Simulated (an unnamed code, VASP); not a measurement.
# Cross-check of MoSe2 between VASP and the unnamed code

Aim: how closely do two programs agree when they are given the same cell, functional and k mesh? The cell is taken from a series of runs on this material, whose earlier steps may have relaxed, scaled, displaced or heated it; both programs get it as it stands.

Program: the unnamed code. Level of theory: plane waves, with VASP 6.6.1 beside it; LDA. Results are calculated unless marked as measured.

## 1. The structure

The structure is hexagonal, space group P6_3/mmc (No. 194). The conventional cell has a = 3.256 Å, b = 3.256 Å, c = 12.936 Å, α = 90.00°, β = 90.00°, γ = 120.00°. Nearest to Se lie 3 Mo at 2.51 Å. Nearest to Mo lie 6 Se at 2.51 Å. Farther neighbours and most contacts between anions are not listed.

## 2. VASP: zone-centre phonons, LDA

Second derivatives magnify differences that forces hide, and they need a tight electronic threshold.

Lines of VASP's logs that name or quote its potential files are left out.

INCAR reads:

```
SYSTEM = MoSe2
PREC = Accurate
ENCUT = 500
EDIFF = 1E-08
NELM = 120
ISMEAR = 0
SIGMA = 0.01
LREAL = .FALSE.
ALGO = Normal
GGA = CA
NBANDS = 32
LASPH = .TRUE.
LORBIT = 11
LWAVE = .FALSE.
LCHARG = .FALSE.
ISIF = 2
IBRION = 8
LEPSILON = .TRUE.
GGA_COMPAT = .FALSE.
EFERMI = MIDGAP
KPAR = 2
```

POSCAR reads:

```
MoSe2
1.0
    3.2558334823      0.0000000000      0.0000000000
   -1.6279167412      2.8196345062      0.0000000000
    0.0000000000      0.0000000000     12.9358205088
Se Mo
4 2
Direct
    0.3333333333      0.6666666667      0.6219759503
    0.6666666667      0.3333333333      0.1219759503
    0.3333333333      0.6666666667      0.8780240497
    0.6666666667      0.3333333333      0.3780240497
    0.3333333333      0.6666666667      0.2500000000
    0.6666666667      0.3333333333      0.7500000000
```

KPOINTS reads:

```
Automatic mesh
0
Gamma
12 12 3
0 0 0
```

Potentials, in the order of the species: Se and Mo_sv (LDA family, release 64).

Command:

```bash
mpirun -np 2 vasp_std
```

Numbers of over 12 decimals in the logs are rounded to 6 here.

Log:

```text
[banner, memory and clock lines left out]
running    2 mpi-ranks, on    1 nodes
 distrk:  each k-point on    1 cores,    2 groups
 distr:  one band on    1 cores,    1 groups

 POSCAR found type information on POSCAR SeMo
 POSCAR found :  2 types and       6 ions
 LDA part: xc-table for (Slater(with rela. corr.)+CA(PZ))
 , standard interpolation
 POSCAR, INCAR and KPOINTS ok, starting setup
 FFT: planning ... GRIDC
 FFT: planning ... GRID_SOFT
 FFT: planning ... GRID
 WAVECAR not read
 entering main loop
       N       E                     dE             d eps       ncg     rms          rms(c)
DAV:   1     0.454535853190E+03    0.45454E+03   -0.28265E+04  2728   0.148E+03
DAV:   2    -0.197696470997E+02   -0.47431E+03   -0.46166E+03  2896   0.389E+02
DAV:   3    -0.467997291984E+02   -0.27030E+02   -0.26795E+02  3144   0.787E+01
DAV:   4    -0.472845590770E+02   -0.48483E+00   -0.48360E+00  2896   0.103E+01
DAV:   5    -0.472939385676E+02   -0.93795E-02   -0.93747E-02  3072   0.130E+00    0.274E+01
DAV:   6    -0.459418319231E+02    0.13521E+01   -0.12737E+01  2768   0.207E+01    0.741E+00
DAV:   7    -0.456020030988E+02    0.33983E+00   -0.77007E+00  2720   0.143E+01    0.718E+00
DAV:   8    -0.452677469374E+02    0.33426E+00   -0.12199E+00  2944   0.632E+00    0.171E+00
DAV:   9    -0.452693590513E+02   -0.16121E-02   -0.11278E-01  3080   0.159E+00    0.823E-01
DAV:  10    -0.452647290675E+02    0.46300E-02   -0.23152E-02  3072   0.945E-01    0.997E-02
DAV:  11    -0.452648007593E+02   -0.71692E-04   -0.91878E-04  3048   0.163E-01    0.413E-02
DAV:  12    -0.452647902903E+02    0.10469E-04   -0.60192E-05  3000   0.420E-02    0.235E-02
DAV:  13    -0.452647883814E+02    0.19089E-05   -0.41554E-05  3128   0.349E-02    0.144E-02
DAV:  14    -0.452647877753E+02    0.60608E-06   -0.47033E-06  3104   0.133E-02    0.119E-03
DAV:  15    -0.452647878285E+02   -0.53273E-07   -0.24112E-07  2912   0.204E-03    0.174E-03
DAV:  16    -0.452647878093E+02    0.19216E-07   -0.93871E-08  2904   0.178E-03    0.192E-04
DAV:  17    -0.452647878101E+02   -0.78307E-09   -0.28361E-09  1824   0.333E-04
   1 F= -.45264788E+02 E0= -.45264788E+02  d E =0.000000E+00
 Linear response reoptimize wavefunctions to high precision
DAV:   1    -0.452647878100E+02    0.70941E-10   -0.16804E-10  1840   0.860E-05
 Linear response G [H, r] |phi>, progress :
  Direction:   1
       N       E                     dE             d eps       ncg     rms
RMM:   1    -0.283740114457E+03   -0.28374E+03   -0.20866E+02  4297   0.292E+02
RMM:   2    -0.258727911878E+03    0.25012E+02   -0.13140E+02  3764   0.493E+01
RMM:   3    -0.260332757150E+03   -0.16048E+01   -0.11332E+01  4434   0.120E+01
RMM:   4    -0.260495583809E+03   -0.16283E+00   -0.11592E+00  4681   0.294E+00
RMM:   5    -0.260505790805E+03   -0.10207E-01   -0.94444E-02  4828   0.904E-01
RMM:   6    -0.260507242939E+03   -0.14521E-02   -0.11930E-02  4946   0.308E-01
RMM:   7    -0.260507363655E+03   -0.12072E-03   -0.49368E-03  5066   0.642E-02
RMM:   8    -0.260507380629E+03   -0.16974E-04    0.13161E-03  4947   0.207E-02
RMM:   9    -0.260507383118E+03   -0.24889E-05   -0.79842E-04  5002   0.877E-03
RMM:  10    -0.260507383795E+03   -0.67700E-06    0.93589E-05  4698   0.448E-03
RMM:  11    -0.260507383827E+03   -0.31775E-07   -0.39314E-05  4726   0.302E-03
RMM:  12    -0.260507384129E+03   -0.30198E-06   -0.32760E-05  4543   0.247E-03
RMM:  13    -0.260507384101E+03    0.27530E-07   -0.36629E-05  4270   0.225E-03
RMM:  14    -0.260507384013E+03    0.88133E-07   -0.13782E-05  3896   0.216E-03
RMM:  15    -0.260507383879E+03    0.13361E-06   -0.28985E-05  3734   0.212E-03
RMM:  16    -0.260507384164E+03   -0.28429E-06    0.13267E-06  3686   0.211E-03
 Linear response G [H, r] |phi>, progress :
  Direction:   2
       N       E                     dE             d eps       ncg     rms
RMM:   1    -0.290609893374E+03   -0.29061E+03   -0.33349E+02  4376   0.294E+02
RMM:   2    -0.272540478115E+03    0.18069E+02   -0.13238E+02  3869   0.486E+01
RMM:   3    -0.274394799218E+03   -0.18543E+01   -0.11047E+01  4420   0.119E+01
RMM:   4    -0.274594302577E+03   -0.19950E+00   -0.11241E+00  4742   0.293E+00
RMM:   5    -0.274602722237E+03   -0.84197E-02   -0.98144E-02  4847   0.910E-01
RMM:   6    -0.274604054649E+03   -0.13324E-02   -0.12651E-02  5019   0.309E-01
RMM:   7    -0.274604079345E+03   -0.24696E-04   -0.84114E-04  5037   0.638E-02
RMM:   8    -0.274604081137E+03   -0.17916E-05   -0.16553E-03  5070   0.205E-02
RMM:   9    -0.274604092015E+03   -0.10878E-04   -0.42884E-04  4944   0.837E-03
RMM:  10    -0.274604093143E+03   -0.11277E-05    0.18338E-04  4712   0.424E-03
RMM:  11    -0.274604092795E+03    0.34728E-06   -0.52504E-05  4717   0.282E-03
RMM:  12    -0.274604092761E+03    0.34692E-07    0.34198E-05  4439   0.231E-03
RMM:  13    -0.274604092841E+03   -0.79994E-07   -0.30838E-05  4198   0.212E-03
RMM:  14    -0.274604092745E+03    0.95993E-07    0.66385E-06  3780   0.204E-03
[...]
RMM:   2    -0.350675208322E+01   -0.23401E+00   -0.18286E-01  3781   0.130E+00    0.443E+00
RMM:   3    -0.234535363210E+01    0.11614E+01   -0.35113E+00  3929   0.524E+00    0.144E+00
RMM:   4    -0.240700964069E+01   -0.61656E-01   -0.54513E-01  4249   0.166E+00    0.871E-01
RMM:   5    -0.243642658325E+01   -0.29417E-01   -0.12431E-01  3772   0.112E+00    0.339E-01
[...]
Degree of freedom:   2/  4
       N       E                     dE             d eps       ncg     rms          rms(c)
RMM:   1    -0.135538461083E+00   -0.13554E+00   -0.17272E-02  8052   0.128E+00
RMM:   2    -0.122730791256E+00    0.12808E-01   -0.84657E-03  5008   0.358E-01    0.260E-01
RMM:   3    -0.122673891043E+00    0.56900E-04   -0.15218E-03  5348   0.117E-01    0.195E-01
RMM:   4    -0.122711949066E+00   -0.38058E-04   -0.37353E-04  5030   0.688E-02    0.389E-02
RMM:   5    -0.122704803887E+00    0.71452E-05   -0.84582E-05  4820   0.456E-02    0.116E-02
RMM:   6    -0.122705577830E+00   -0.77394E-06   -0.13381E-05  5549   0.126E-02    0.552E-03
RMM:   7    -0.122704331145E+00    0.12467E-05   -0.76901E-06  5553   0.624E-03    0.225E-03
RMM:   8    -0.122705358957E+00   -0.10278E-05   -0.33795E-07  5269   0.297E-03    0.826E-04
RMM:   9    -0.122705911839E+00   -0.55288E-06    0.56675E-07  5587   0.104E-03    0.345E-04
RMM:  10    -0.122706390826E+00   -0.47899E-06   -0.22987E-07  5927   0.437E-04    0.184E-04
RMM:  11    -0.122706772824E+00   -0.38200E-06    0.69590E-08  5361   0.248E-04    0.442E-05
RMM:  12    -0.122706821840E+00   -0.49016E-07    0.30430E-07  5916   0.934E-05    0.130E-05
RMM:  13    -0.122706817240E+00    0.45998E-08    0.12945E-07  6304   0.487E-05    0.455E-06
RMM:  14    -0.122706820827E+00   -0.35871E-08    0.10017E-07  6084   0.347E-05    0.185E-06
RMM:  15    -0.122706818954E+00    0.18732E-08    0.11060E-07  5843   0.312E-05    0.783E-07
RMM:  16    -0.122706817848E+00    0.11064E-08    0.11954E-07  4837   0.298E-05    0.191E-07
RMM:  17    -0.122706817299E+00    0.54823E-09    0.12028E-07  3968   0.295E-05    0.101E-07
RMM:  18    -0.122706817271E+00    0.28748E-10    0.10938E-07  3854   0.295E-05    0.530E-08
 first order change of Fermi-energy   0.62146E+00
 force on displaced ion       1 direction 3 :   0.000  -0.000 -15.748
 Born effective charge ion    1 direction 3 :   0.000   0.000   0.540
 Linear response progress:
  Degree of freedom:   3/  4
       N       E                     dE             d eps       ncg     rms          rms(c)
RMM:   1    -0.852454460583E+00   -0.85245E+00    0.46928E-02 10307   0.221E+01
RMM:   2    -0.673963599739E+00    0.17849E+00   -0.29015E-01 13247   0.317E+00    0.158E-01
RMM:   3    -0.679409774389E+00   -0.54462E-02   -0.22960E-02 17557   0.757E-01    0.853E-02
RMM:   4    -0.678754695021E+00    0.65508E-03   -0.75907E-04 20372   0.143E-01    0.403E-02
RMM:   5    -0.678558439325E+00    0.19626E-03   -0.99329E-05 20157   0.394E-02    0.559E-03
RMM:   6    -0.678610590992E+00   -0.52152E-04   -0.57062E-05 19708   0.145E-02    0.155E-03
RMM:   7    -0.678640631695E+00   -0.30041E-04   -0.26401E-05 19869   0.666E-03    0.695E-04
RMM:   8    -0.678650447567E+00   -0.98159E-05   -0.22028E-05 20785   0.307E-03    0.328E-04
RMM:   9    -0.678652956828E+00   -0.25093E-05   -0.13566E-05 20204   0.163E-03    0.100E-04
RMM:  10    -0.678653572140E+00   -0.61531E-06   -0.10388E-05 22176   0.911E-04    0.819E-05
RMM:  11    -0.678654426365E+00   -0.85423E-06   -0.82617E-06 20521   0.554E-04    0.589E-05
RMM:  12    -0.678656370426E+00   -0.19441E-05   -0.56518E-06 18498   0.459E-04    0.340E-05
RMM:  13    -0.678655650780E+00    0.71965E-06   -0.32082E-06 18259   0.247E-04    0.713E-06
RMM:  14    -0.678655467187E+00    0.18359E-06   -0.20014E-06 20307   0.151E-04    0.113E-05
RMM:  15    -0.678655561689E+00   -0.94503E-07   -0.16746E-06 20163   0.108E-04    0.106E-05
RMM:  16    -0.678655616476E+00   -0.54786E-07   -0.93617E-07 20240   0.855E-05    0.682E-06
RMM:  17    -0.678655861001E+00   -0.24453E-06   -0.72840E-07 19448   0.817E-05    0.478E-06
RMM:  18    -0.678655747161E+00    0.11384E-06   -0.44259E-07 18497   0.621E-05    0.132E-06
RMM:  19    -0.678655749197E+00   -0.20367E-08   -0.30955E-07 20892   0.511E-05    0.102E-06
RMM:  20    -0.678655758984E+00   -0.97868E-08   -0.28791E-07 19293   0.473E-05    0.799E-07
RMM:  21    -0.678655743236E+00    0.15749E-07   -0.13461E-07 14460   0.446E-05    0.112E-06
RMM:  22    -0.678655771898E+00   -0.28663E-07   -0.27624E-07 19160   0.439E-05    0.297E-07
RMM:  23    -0.678655762870E+00    0.90280E-08   -0.10271E-07 17638   0.427E-05    0.168E-07
RMM:  24    -0.678655753910E+00    0.89606E-08   -0.34283E-08 13771   0.418E-05    0.219E-07
 first order change of Fermi-energy  -0.10067E-03
 force on displaced ion       5 direction 1 : -18.467   0.001   0.000
 Born effective charge ion    5 direction 1 :  -1.881   0.000   0.000
 Linear response progress:
  Degree of freedom:   4/  4
       N       E                     dE             d eps       ncg     rms          rms(c)
RMM:   1    -0.101990446091E+01   -0.10199E+01    0.43572E-01  3600   0.224E+01
RMM:   2    -0.841005322155E+00    0.17890E+00   -0.30754E-01  4551   0.295E+00    0.158E-01
RMM:   3    -0.846314524129E+00   -0.53092E-02   -0.23411E-02  5512   0.701E-01    0.821E-02
RMM:   4    -0.845569696131E+00    0.74483E-03   -0.65509E-04  6148   0.133E-01    0.398E-02
RMM:   5    -0.845333879527E+00    0.23582E-03   -0.52136E-05  6621   0.363E-02    0.193E-02
RMM:   6    -0.845265581253E+00    0.68298E-04   -0.97011E-06  6429   0.135E-02    0.262E-03
RMM:   7    -0.845287923653E+00   -0.22342E-04   -0.17685E-07  6413   0.486E-03    0.129E-03
RMM:   8    -0.845301943784E+00   -0.14020E-04    0.29659E-07  6326   0.262E-03    0.482E-04
RMM:   9    -0.845299413061E+00    0.25307E-05    0.22669E-06  6246   0.106E-03    0.193E-04
RMM:  10    -0.845299198007E+00    0.21505E-06    0.20555E-06  6733   0.519E-04    0.772E-05
RMM:  11    -0.845299418785E+00   -0.22078E-06    0.34099E-07  6772   0.288E-04    0.522E-05
RMM:  12    -0.845299799681E+00   -0.38090E-06    0.47547E-07  6626   0.213E-04    0.191E-05
RMM:  13    -0.845299851100E+00   -0.51418E-07    0.25188E-07  7174   0.137E-04    0.684E-06
RMM:  14    -0.845299898395E+00   -0.47296E-07    0.20079E-07  7316   0.105E-04    0.265E-06
RMM:  15    -0.845299926105E+00   -0.27710E-07    0.88715E-08  6907   0.885E-05    0.202E-06
RMM:  16    -0.845299944632E+00   -0.18526E-07    0.79274E-08  7130   0.794E-05    0.169E-06
RMM:  17    -0.845299973428E+00   -0.28797E-07    0.42976E-08  6830   0.753E-05    0.752E-07
RMM:  18    -0.845299976048E+00   -0.26198E-08    0.31672E-08  6554   0.713E-05    0.538E-07
 first order change of Fermi-energy  -0.12630E-04
 force on displaced ion       5 direction 3 :  -0.000   0.000 -27.917
 Born effective charge ion    5 direction 3 :   0.000   0.000  -1.080
 Born effective charges drift removed
 Linear response finished
```

[end of part 1 of 3]

[Lines on the potential files, build, host, timing and source positions are cut from VASP's logs without a mark.]

[Logs are printed without paths, hosts, clocks, repeated set-up lines and the standing remarks that a program may print on its own settings, such as how far it seeks lower states.]

[Hosts, paths, dates, database ids (printed as entryN), source tags and the programs' standing remarks are cut or masked in the printed files.]

[VASP runs that did not converge can be left out without a line of their own.]
